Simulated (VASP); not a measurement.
# Y2H2C (P-3m1) in VASP: notebook

Runs on Y2H2C. Level: PBEsol. Tasks: single point.

Program: VASP 6.6.1. These are calculated values, not measurements. Logs are shortened: lines on timing, memory, paths and dates and some standing lists are left out, and cuts for length are marked.

### 1 The cell of the first run

Symmetry: P-3m1, No. 164, trigonal system. The conventional cell has a = 3.363 Å, b = 3.363 Å, c = 5.518 Å, α = 90.00°, β = 90.00°, γ = 120.00°. Within 2.8 Å of Y (site symmetry 3m) lie 4 H at 2.10 to 2.15 Å and 3 C at 2.31 Å. H (site symmetry 3m) has 4 Y at 2.10 to 2.15 Å and 3 H at 2.27 Å and 3 C at 2.91 Å within 3.0 Å. C (site symmetry -3m) has 6 Y at 2.31 Å and 6 H at 2.91 Å within 3.1 Å.

### 2 Single point, PBEsol (strain -0.080 along x and y, -0.080 along z)

Input file INCAR:

```
SYSTEM = Y2H2C
ALGO = Normal
EDIFF = 1E-7
ENCUT = 520
GGA = PS
ISIF = 2
ISMEAR = 0
LASPH = .TRUE.
LCHARG = .TRUE.
LELF = .TRUE.
LREAL = .FALSE.
LVHAR = .TRUE.
LWAVE = .FALSE.
NBANDS = 22
NELM = 100
PREC = Accurate
SIGMA = 0.15
```

Input file KPOINTS:

```
k-points
0
G
  18 18 8
  0 0 0
```

Input file POSCAR:

```
Y2H2C
1.0
    3.3631510176      0.0000000000      0.0000000000
   -1.6815755088      2.9125742180      0.0000000000
    0.0000000000      0.0000000000      5.5175160000
Y H C
2 2 1
Direct
    0.3333333333      0.6666666667      0.2265000000
    0.6666666667      0.3333333333      0.7735000000
    0.3333333333      0.6666666667      0.6070000000
    0.6666666667      0.3333333333      0.3930000000
    0.0000000000      0.0000000000      0.0000000000
```

Potentials or basis: VASP PAW PBE potentials, release 64 (Y_sv, H, C).

Launch:

```sh
$ cat potpaw_PBE.64/Y_sv/POTCAR potpaw_PBE.64/H/POTCAR potpaw_PBE.64/C/POTCAR > POTCAR
$ mpirun -np 1 vasp_std > vasp.out
```

OUTCAR:

```text
SYSTEM = Y2H2C
   EDIFF = 1E-7
   ENCUT = 520
   GGA = PS
   ISIF = 2
   ISMEAR = 0
   LASPH = .TRUE.
   LREAL = .FALSE.
   NELM = 100
   PREC = Accurate

 ion  position               nearest neighbor table
   1  0.333  0.667  0.227-   3 2.10   4 2.15   4 2.15   4 2.15   5 2.31   5 2.31   5 2.31   2 3.17
                             2 3.17   2 3.17   2 3.59   2 3.59   2 3.59
   2  0.667  0.333  0.773-   4 2.10   3 2.15   3 2.15   3 2.15   5 2.31   5 2.31   5 2.31   1 3.17
                             1 3.17   1 3.17   1 3.59   1 3.59   1 3.59
   3  0.333  0.667  0.607-   1 2.10   2 2.15   2 2.15   2 2.15
   4  0.667  0.333  0.393-   2 2.10   1 2.15   1 2.15   1 2.15
   5  0.000  0.000  0.000-   1 2.31   2 2.31   1 2.31   2 2.31   2 2.31   1 2.31

  LATTYP: Found a hexagonal cell.
 ALAT       =     3.3631510176
 C/A-ratio  =     1.6405793172

  Lattice vectors:

 A1 = (   3.3631510176,   0.0000000000,   0.0000000000)
 A2 = (  -1.6815755088,   2.9125742180,   0.0000000000)
 A3 = (   0.0000000000,   0.0000000000,   5.5175160000)

Analysis of symmetry for initial positions (statically):
=====================================================================
 Subroutine PRICEL returns:
 Original cell was already a primitive cell.

 Routine SETGRP: Setting up the symmetry group for a
 hexagonal supercell.

 Subroutine GETGRP returns: Found 12 space group operations
 (whereof 12 operations were pure point group operations)
 out of a pool of 24 trial point group operations.

The static configuration has the point symmetry D_3d.

Analysis of symmetry for dynamics (positions and initial velocities):
=====================================================================
 Subroutine PRICEL returns:
 Original cell was already a primitive cell.

 Routine SETGRP: Setting up the symmetry group for a
 hexagonal supercell.

 Subroutine GETGRP returns: Found 12 space group operations
 (whereof 12 operations were pure point group operations)
 out of a pool of 24 trial point group operations.

The dynamic configuration has the point symmetry D_3d.

 Subroutine INISYM returns: Found 12 space group operations
 (whereof 12 operations are pure point group operations),
 and found     1 'primitive' translations

----------------------------------------------------------------------------------------
[... 98 lines left out ...]
   NELM   =    100;   NELMIN=  2; NELMDL= -5     # of ELM steps
   EDIFF  = 0.1E-06   stopping-criterion for ELM
   LREAL  =      F    real-space projection
   EDIFFG = 0.1E-05   stopping-criterion for IOM
   NSW    =      0    number of steps for IOM
   IBRION =     -1    ionic relax: 0-MD 1-quasi-New 2-CG
   NFREE  =      0    steps in history (QN), initial steepest desc. (CG)
   ISIF   =      2    stress and relaxation
   ISYM   =      2    0-nonsym 1-usesym 2-fastsym
   POTIM  = 0.5000    time-step for ionic-motion
   TEBEG  =    0.0;   TEEND  =   0.0 temperature during run
   PSTRESS=    0.0 pullay stress
   NELECT =      28.0000    total number of electrons
   NUPDOWN=      -1.0000    fix difference up-down
   EMIN   =  10.00;   EMAX   =-10.00  energy-range for DOS
   EFERMI =   0.00;   METHOD = LEGACY
   ISMEAR =     0;   SIGMA  =   0.15  broadening in eV -4-tet -1-fermi 0-gaus
   EFERMI_NEDOS =   21; number of points for ismear=-14 and -15
   IALGO  =     38    algorithm
   IMIX   =      4    mixing-type and parameters
     AMIX     =   0.40;   BMIX     =  1.00
     AMIX_MAG =   1.60;   BMIX_MAG =  1.00
  volume/ion in A,a.u.               =      10.81        72.94
  Fermi-wavevector in a.u.,A,eV,Ry     =   1.314837  2.484681 23.521695  1.728796
  Thomas-Fermi vector in A             =   2.445062
   LORBIT       =      0    0 simple, 1 ext, 2 COOP (PROOUT), +10 PAW based schemes
   GGA     = PS    functional components
   LHFCALC =     F    Hartree Fock is set to
   AEXX    =    0.0000 exact exchange contribution
   IVDW    =     0    specifies the selected vdW correction
   LEPSILON=     F    determine dielectric tensor
   LRPA    =     F    only Hartree local field effects (RPA)
 non-spin polarized calculation
 Gauss-broadening in eV      SIGMA  =   0.15
  energy-cutoff  :      520.00
  volume of cell :       54.05
 maximum number of plane-waves:      1488
 NGX is ok and might be reduce to    28
   NGX = 13   NGY = 13   NGZ = 21

 number of electron      28.0000000 magnetization

 Free energy of the ion-electron system (eV)
  ---------------------------------------------------
  ext. energy  EPLUGINS =         0.00000000
  ---------------------------------------------------
  free energy    TOTEN  =       -31.43428583 eV

  energy without entropy =      -31.42723700  energy(sigma->0) =      -31.43076142

 E-fermi :   4.0007     XC(G=0): -11.4339

 val. band max:        3.9908509642   @ k =   0.3889   0.1111   0.0000
 cond. band min:       4.0269997780   @ k =   0.3889   0.1111   0.1250
 fundamental gap:      0.0361488138
 Fermi energy:         4.0006891252

 k-point     1 :       0.0000    0.0000    0.0000
  band No.  band energies     occupation
      1     -36.1427      2.00000
      2     -35.9277      2.00000
      3     -17.1987      2.00000
      4     -15.8858      2.00000
      5     -15.8858      2.00000
      6     -15.7327      2.00000
[... 589 lines left out ...]
     21      11.8003      0.00000
     22      12.4978      0.00000

 [... further k-points ...]

------------------------ aborting loop because EDIFF is reached ----------------------------------------

  FORCE on cell =-STRESS in cart. coord.  units (eV):
  Direction    XX          YY          ZZ          XY          YZ          ZX
  --------------------------------------------------------------------------------------
  -------------------------------------------------------------------------------------
  Total       12.7912288     12.7912288     12.9924503      0.0000000      0.0000000      0.0000000
  in kB      379.1891290    379.1891290    385.1542325      0.0000000      0.0000000      0.0000000
  external PRESSURE =     381.1774969 kB  Pullay stress =       0.0000000 kB

 VOLUME and BASIS-vectors are now :
 -----------------------------------------------------------------------------
  energy-cutoff  :      520.00
  volume of cell :       54.05
      direct lattice vectors                 reciprocal lattice vectors
     3.363151018  0.000000000  0.000000000     0.297340201  0.171669445  0.000000000
    -1.681575509  2.912574218  0.000000000     0.000000000  0.343338890  0.000000000
     0.000000000  0.000000000  5.517516000     0.000000000  0.000000000  0.181240979

 POSITION                                       TOTAL-FORCE (eV/Angst)
 -----------------------------------------------------------------------------------
     -0.00000      1.94172      1.24972        -0.000000      0.000000      1.813423
      1.68158      0.97086      4.26780         0.000000      0.000000     -1.813423
     -0.00000      1.94172      3.34913         0.000000     -0.000000      0.112461
      1.68158      0.97086      2.16838         0.000000      0.000000     -0.112461
      0.00000      0.00000      0.00000         0.000000      0.000000      0.000000
 -----------------------------------------------------------------------------------
    total drift:                                0.000000     -0.000000      0.000000

  FREE ENERGIE OF THE ION-ELECTRON SYSTEM (eV)
  ---------------------------------------------------
  free  energy   TOTEN  =       -31.4342858312 eV

  energy  without entropy=      -31.4272369994  energy(sigma->0) =      -31.43076142
```

OSZICAR:

```text
N       E                     dE             d eps       ncg     rms          rms(c)
DAV:   1     0.114439071633E+03    0.11444E+03   -0.14399E+04 11704   0.127E+03
DAV:   2    -0.271641305073E+02   -0.14160E+03   -0.13555E+03 14526   0.285E+02
DAV:   3    -0.367927611273E+02   -0.96286E+01   -0.95778E+01 18748   0.540E+01
DAV:   4    -0.371742578767E+02   -0.38150E+00   -0.38125E+00 15862   0.978E+00
DAV:   5    -0.371821010854E+02   -0.78432E-02   -0.78431E-02 16800   0.115E+00    0.698E+01
DAV:   6    -0.316535724939E+02    0.55285E+01   -0.29183E+01 13120   0.252E+01    0.507E+01
DAV:   7    -0.315505506717E+02    0.10302E+00   -0.42471E+00 13606   0.913E+00    0.232E+01
DAV:   8    -0.314668849666E+02    0.83666E-01   -0.11331E+00 16558   0.499E+00    0.529E+00
DAV:   9    -0.314346991778E+02    0.32186E-01   -0.10578E-01 14654   0.187E+00    0.191E+00
DAV:  10    -0.314346580702E+02    0.41108E-04   -0.22317E-02 17428   0.899E-01    0.869E-01
DAV:  11    -0.314343637323E+02    0.29434E-03   -0.43550E-03 14236   0.367E-01    0.165E-01
DAV:  12    -0.314342950637E+02    0.68669E-04   -0.70051E-04 14276   0.146E-01    0.889E-02
DAV:  13    -0.314342860921E+02    0.89716E-05   -0.72928E-05 15194   0.436E-02    0.213E-02
DAV:  14    -0.314342858433E+02    0.24886E-06   -0.36577E-06 14410   0.142E-02    0.693E-03
DAV:  15    -0.314342858312E+02    0.12116E-07   -0.20976E-07 13136   0.318E-03
   1 F= -.31434286E+02 E0= -.31430761E+02  d E =-.704883E-02
```

Wall time 9.2 min (1 thread of Intel Xeon 8259CL, shared host); peak memory 0.44 GiB.

What came out:

```
Free energy            : -31.4343 eV
Pressure               : 38.1 GPa
Largest force          : 1.813 eV/Å
Band gap on the k mesh : zero (bands 14 and 15 overlap by 1.64 eV)
```

Forces on the atoms (eV/Å):
```
Y    0.000  0.000  1.813
Y    0.000  0.000 -1.813
H    0.000  0.000  0.112
H    0.000  0.000 -0.112
C    0.000  0.000  0.000
```

Stress tensor (GPa, compression positive):
```
37.92  0.00  0.00
 0.00 37.92  0.00
 0.00  0.00 38.52
```

Levels at points of the mesh, in eV from the Fermi level:
```
           k point  band 12  band 13  band 14  band 15  band 16  band 17
(0.00, 0.00, 0.00)    -0.78    -0.78     1.31     3.14     3.58     3.58
(0.50, 0.00, 0.00)    -1.10    -0.63    -0.34    -0.32     5.71     5.91
(0.00, 0.00, 0.50)    -1.49    -0.90    -0.90     3.03     3.03     5.34
(0.50, 0.00, 0.50)    -2.63    -0.35    -0.09     0.66     3.49     4.58
```

Caveat: the cell differs from its parent crystal (strain -0.080 along x and y, -0.080 along z); the cell stands under pressure; the PAW data sets were made with another functional, which shifts forces and pressure a little.

### 3 Single point, PBEsol (strain -0.080 along x and y, -0.040 along z)

Input file INCAR:

```
  ALGO = Normal
  EDIFF = 1E-7
  ENCUT = 520
  GGA = PS
  ISIF = 2
  ISMEAR = 0
  LASPH = True
  LCHARG = False
  LREAL = False
  LWAVE = False
  NBANDS = 22
  NELM = 60
  PREC = Accurate
  SIGMA = 0.15
```

Input file KPOINTS:

```
k-points
0
Gamma
  18 18 8
```

Changes to POSCAR since step 2:

```diff
@@ -4,3 +4,3 @@
    -1.6815755088      2.9125742180      0.0000000000
-    0.0000000000      0.0000000000      5.5175160000
+    0.0000000000      0.0000000000      5.7574080000
 Y H C
```

Potentials or basis: VASP PAW PBE potentials, release 64 (Y_sv, H, C).

Launch:

```sh
$ cat potpaw_PBE.64/Y_sv/POTCAR potpaw_PBE.64/H/POTCAR potpaw_PBE.64/C/POTCAR > POTCAR
$ mpirun -np 1 vasp_std > vasp.out
```

It took 9.8 min on 1 thread of Intel Xeon 8259CL, shared host; peak memory 0.46 GiB.

The run converged. Its results:

- Free energy: -31.8831 eV
- Pressure: 28.4 GPa
- Largest force: 1.168 eV/Å
- Band gap on the k mesh: zero (bands 14 and 15 overlap by 1.54 eV)

Forces on the atoms (eV/Å):
```
Y    0.000  0.000  1.168
Y    0.000  0.000 -1.168
H    0.000  0.000 -0.085
H    0.000  0.000  0.085
C    0.000  0.000  0.000
```

Stress tensor (GPa, compression positive):
```
31.21  0.00  0.00
 0.00 31.21  0.00
 0.00  0.00 22.88
```

Levels at points of the mesh, in eV from the Fermi level:
```tsv
k point	band 10	band 11	band 12	band 13	band 14	band 15	band 16	band 17	band 18	band 19
(0.00, 0.00, 0.00)	-4.50	-4.28	-0.52	-0.52	1.21	2.65	3.54	3.54	4.59	4.59
(0.50, 0.00, 0.00)	-4.54	-3.00	-1.33	-0.47	-0.41	-0.33	5.31	5.79	5.86	6.81
(0.00, 0.00, 0.50)	-6.02	-2.14	-1.51	-0.62	-0.62	3.13	3.13	5.18	5.31	5.79
(0.50, 0.00, 0.50)	-3.52	-3.44	-2.59	-0.25	-0.21	0.62	3.26	4.59	6.03	7.09
```

Caveat: the cell differs from its parent crystal (strain -0.080 along x and y, -0.040 along z); the stress differs along the axes, from 23 to 31 GPa; the PAW data sets were made with another functional, which shifts forces and pressure a little.

The gap in the log of VASP goes by the Fermi energy; the results here count the filled bands.